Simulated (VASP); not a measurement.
# Ta2O5 (C2) in VASP: notebook, part 2 of 2

VASP 6.6.1. Earlier steps stand in the parts before.

**5. Single point, r2SCAN (strain -0.015 along x and y, -0.015 along z)**

File POSCAR:

```
Ta2O5
1.0
    2.9688506320     -2.5261799703      0.0079339430
    2.9688506320      2.5261799703      0.0079339430
   -2.6995044209      0.0000000000      4.9987958181
Ta O
2 5
Direct
    0.2283136835      0.1530344410      0.2937755656
    0.8469655590      0.7716863165      0.7062244344
    0.6330858335      0.2167974832      0.6478207565
    0.2364297572      0.1138242488      0.9596519125
    0.2768258988      0.7231741012      0.5000000000
    0.8861757512      0.7635702428      0.0403480875
    0.7832025168      0.3669141665      0.3521792435
```

File INCAR.step1:

```
ALGO = Normal
EDIFF = 1E-5
ENCUT = 770
GGA = PE
GGA_COMPAT = False
ISMEAR = 0
LASPH = True
LCHARG = False
LREAL = False
LWAVE = True
NBANDS = 37
NELM = 120
PREC = Accurate
SIGMA = 0.05
```

File INCAR.step2:

```
ALGO = Normal
EDIFF = 1E-6
ENCUT = 770
GGA_COMPAT = False
ISIF = 2
ISMEAR = 0
ISTART = 1
LASPH = True
LCHARG = False
LMIXTAU = True
LREAL = False
LWAVE = False
METAGGA = R2SCAN
NBANDS = 37
NELM = 120
PREC = Accurate
SIGMA = 0.05
```

File KPOINTS:

```
k-points
0
Gamma
  6 6 6
```

Potentials or basis: VASP PAW PBE potentials, release 64 (Ta_sv_GW, O).

The run is started by

```console
$ cat potpaw_PBE.64/Ta_sv_GW/POTCAR potpaw_PBE.64/O/POTCAR > POTCAR
$ cp INCAR.step1 INCAR
$ mpirun -np 1 vasp_std > vasp.out
$ cp INCAR.step2 INCAR
$ mpirun -np 1 vasp_std > vasp.out
```

OUTCAR:

```text
EDIFF = 1E-6
   ENCUT = 770
   ISIF = 2
   ISMEAR = 0
   ISTART = 1
   LASPH = True
   LREAL = False
   METAGGA = R2SCAN
   NELM = 120
   PREC = Accurate

 ion  position               nearest neighbor table
   1  0.228  0.153  0.294-   4 1.86   7 1.89   6 1.96   3 2.02   5 2.11   7 2.31   5 2.32   2 3.02
                             2 3.29   2 3.29   2 3.29
   2  0.847  0.772  0.706-   6 1.86   3 1.89   4 1.96   7 2.02   5 2.11   3 2.31   5 2.32   1 3.02
                             1 3.29   1 3.29   1 3.29
   3  0.633  0.217  0.648-   2 1.89   1 2.02   2 2.31
   4  0.236  0.114  0.960-   1 1.86   2 1.96
   5  0.277  0.723  0.500-   2 2.11   1 2.11   2 2.32   1 2.32
   6  0.886  0.764  0.040-   2 1.86   1 1.96
   7  0.783  0.367  0.352-   1 1.89   2 2.02   1 2.31

  LATTYP: Found a base centered monoclinic cell.
 ALAT       =     5.9377224666
 B/A-ratio  =     0.8508918982
 C/A-ratio  =     0.9567867228
 COS(beta)  =    -0.4728168814

  Lattice vectors:

 A1 = (   2.9688506320,  -2.5261799703,   0.0079339430)
 A2 = (   2.9688506320,   2.5261799703,   0.0079339430)
 A3 = (  -2.6995044209,   0.0000000000,   4.9987958181)
[... 181 lines left out ...]
  free energy    TOTEN  =      -150.82249117 eV

  energy without entropy =     -150.82249117  energy(sigma->0) =     -150.82249117

 E-fermi :   5.9771     XC(G=0): -12.5415

 val. band max:        5.6585268372   @ k =   0.0000   0.0000   0.0000
 cond. band min:       8.5960387260   @ k =   0.5000  -0.0000   0.0000
 fundamental gap:      2.9375118888
 Fermi energy:         5.9770503375

 k-point     1 :       0.0000    0.0000    0.0000
  band No.  band energies     occupation
      1     -64.1987      2.00000
      2     -64.1659      2.00000
      3     -30.3979      2.00000
      4     -30.1519      2.00000
      5     -29.9726      2.00000
      6     -29.9553      2.00000
[... 949 lines left out ...]
     36      13.3453      0.00000
     37      13.9063      0.00000

 [... further k-points ...]
[... 5 lines left out ...]
  --------------------------------------------------------------------------------------
  -------------------------------------------------------------------------------------
  Total        6.0630098      5.3449518      8.5661686      0.0000000      0.0000000      0.6234362
  in kB      129.3672986    114.0459941    182.7775544      0.0000000      0.0000000     13.3023476
  external PRESSURE =     142.0636157 kB  Pullay stress =       0.0000000 kB

 VOLUME and BASIS-vectors are now :
 -----------------------------------------------------------------------------
  energy-cutoff  :      770.00
  volume of cell :       75.09
      direct lattice vectors                 reciprocal lattice vectors
     2.968850632 -2.526179970  0.007933943     0.168172641 -0.197927308  0.090818430
     2.968850632  2.526179970  0.007933943     0.168172641  0.197927308  0.090818430
    -2.699504421  0.000000000  4.998795818    -0.000533837  0.000000000  0.199759890

 POSITION                                       TOTAL-FORCE (eV/Angst)
 -----------------------------------------------------------------------------------
      0.33912     -0.19017      1.47155         0.118650     -0.588311      0.508757
      2.89908     -0.19017      3.54311        -0.118650     -0.588311     -0.508757
      0.77438     -1.05162      3.24507         0.352773      0.485762      0.390431
     -1.55073     -0.30972      4.79988         0.984528     -0.083414     -0.478186
      1.61910      1.12756      2.50733         0.000000      0.371926      0.000000
      4.78893     -0.30972      0.21478        -0.984528     -0.083414      0.478186
      2.46382     -1.05162      1.76960        -0.352773      0.485762     -0.390431
 -----------------------------------------------------------------------------------
    total drift:                               -0.000000     -0.000644      0.000000

  FREE ENERGIE OF THE ION-ELECTRON SYSTEM (eV)
  ---------------------------------------------------
  free  energy   TOTEN  =      -150.8224911727 eV

  energy  without entropy=     -150.8224911727  energy(sigma->0) =     -150.82249117
```

OSZICAR.step1:

```text
N       E                     dE             d eps       ncg     rms          rms(c)
DAV:   1     0.587058341993E+03    0.58706E+03   -0.42992E+04  5032   0.207E+03
DAV:   2    -0.455296157260E+02   -0.63259E+03   -0.61627E+03  6568   0.460E+02
DAV:   3    -0.879414519198E+02   -0.42412E+02   -0.42245E+02  6178   0.119E+02
DAV:   4    -0.891094198080E+02   -0.11680E+01   -0.11673E+01  7030   0.172E+01
DAV:   5    -0.891240624648E+02   -0.14643E-01   -0.14641E-01  6336   0.198E+00    0.763E+01
DAV:   6    -0.707184484519E+02    0.18406E+02   -0.78789E+01  5265   0.462E+01    0.140E+02
DAV:   7    -0.712830214927E+02   -0.56457E+00   -0.32329E+00  6288   0.960E+00    0.109E+02
DAV:   8    -0.708467315910E+02    0.43629E+00   -0.47062E+00  5302   0.110E+01    0.115E+02
DAV:   9    -0.705759828625E+02    0.27075E+00   -0.20694E+00  5579   0.914E+00    0.382E+02
DAV:  10    -0.714414848587E+02   -0.86550E+00   -0.23124E+00  5213   0.932E+00    0.669E+02
DAV:  11    -0.705664687536E+02    0.87502E+00   -0.79767E-01  5087   0.652E+00    0.357E+02
DAV:  12    -0.703193253737E+02    0.24714E+00   -0.60156E-01  5708   0.487E+00    0.131E+02
DAV:  13    -0.703062780250E+02    0.13047E-01   -0.49298E-02  7240   0.147E+00    0.336E+01
DAV:  14    -0.703052398587E+02    0.10382E-02   -0.74122E-03  6091   0.553E-01    0.994E-01
DAV:  15    -0.703054318359E+02   -0.19198E-03   -0.83751E-04  6093   0.181E-01    0.631E+00
DAV:  16    -0.703052704738E+02    0.16136E-03   -0.13224E-03  5588   0.228E-01    0.174E+00
DAV:  17    -0.703052784643E+02   -0.79905E-05   -0.85099E-05  5691   0.573E-02
   1 F= -.70305278E+02 E0= -.70305278E+02  d E =-.131875E-28
```

Run time: 14 min. Hardware: 1 thread of AMD EPYC 9R45 (Zen 5), shared host; peak memory 0.44 GiB.

Results:

```
Free energy            : -150.8225 eV
Pressure               : 14.2 GPa
Largest force          : 1.098 eV/Å
Band gap on the k mesh : 2.94 eV (least direct gap 3.57 eV)
```

Forces on the atoms (eV/Å):
```
Ta   0.119 -0.588  0.509
Ta  -0.119 -0.588 -0.509
O    0.353  0.486  0.390
O    0.985 -0.083 -0.478
O    0.000  0.372  0.000
O   -0.985 -0.083  0.478
O   -0.353  0.486 -0.390
```

Levels at points of the mesh, in eV from the valence-band top:
| k point | band 24 | band 25 | band 26 | band 27 | band 28 | band 29 | band 30 | band 31 | band 32 | band 33 |
| --- | --- | --- | --- | --- | --- | --- | --- | --- | --- | --- |
| (0.00, 0.00, 0.00) | -2.12 | -1.89 | -1.56 | -1.10 | 0.00 | 4.13 | 4.51 | 4.85 | 5.10 | 5.77 |
| (0.50, 0.00, 0.00) | -2.12 | -1.69 | -1.00 | -0.84 | -0.66 | 2.94 | 4.44 | 4.82 | 5.41 | 6.23 |
| (0.50, 0.50, 0.00) | -2.10 | -1.50 | -1.13 | -0.39 | -0.27 | 3.46 | 3.60 | 4.58 | 5.56 | 5.95 |
| (0.00, 0.00, 0.50) | -2.12 | -1.95 | -1.15 | -0.96 | -0.81 | 4.68 | 4.71 | 4.85 | 5.41 | 5.98 |
| (0.50, 0.00, 0.50) | -1.91 | -1.71 | -1.39 | -1.14 | -0.59 | 3.85 | 4.37 | 4.85 | 5.47 | 5.89 |
| (0.50, 0.50, 0.50) | -1.91 | -1.90 | -1.08 | -0.64 | -0.18 | 3.48 | 3.95 | 4.21 | 5.07 | 5.88 |

Caveat: the cell differs from its parent crystal (strain -0.015 along x and y, -0.015 along z); the stress differs along the axes, from 11 to 18 GPa; the PAW data sets were made with another functional, which shifts forces and pressure a little; spin-orbit coupling is left out, which moves the levels of the heavy elements.

**6. Overview**

```csv
potentials or basis,cell,cutoff (eV),gap on the mesh (eV),pressure (GPa),largest force (eV/Å)
"VASP PAW PBE potentials, release 64 (Ta_pv, O)","a = 3.839, b = 3.839, c = 5.595 Å, angles 111.1, 111.1, 80.8°, 7 atoms",520,2.98,33.2,2.41
"VASP PAW PBE potentials, release 64 (Ta_pv, O)","a = 3.839, b = 3.839, c = 5.662 Å, angles 110.8, 110.8, 80.8°, 7 atoms",520,2.95,25.8,1.86
"VASP PAW PBE potentials, release 64 (Ta_pv, O)","a = 3.839, b = 3.839, c = 5.729 Å, angles 110.6, 110.6, 80.8°, 7 atoms",520,2.82,19.1,1.48
"VASP PAW PBE potentials, release 64 (Ta_sv_GW, O)","a = 3.898, b = 3.898, c = 5.681 Å, angles 111.1, 111.1, 80.8°, 7 atoms",770,2.94,14.2,1.10
```

Alike in all rows: task single point; level r2SCAN; no spin polarisation; k mesh 6 × 6 × 6; smearing gaussian 0.05 eV.

Caveats: the PAW data sets were made with another functional, which shifts forces and pressure a little; spin-orbit coupling is left out, which moves the levels of the heavy elements; the stress differs along the axes, from 27 to 42 GPa (at least some runs); the stress differs along the axes, from 23 to 29 GPa (at least some runs); the cell stands under pressure (at least some runs); the stress differs along the axes, from 11 to 18 GPa (at least some runs).

Total energies depend on the potentials used, so only differences within one code and one set of settings carry meaning.
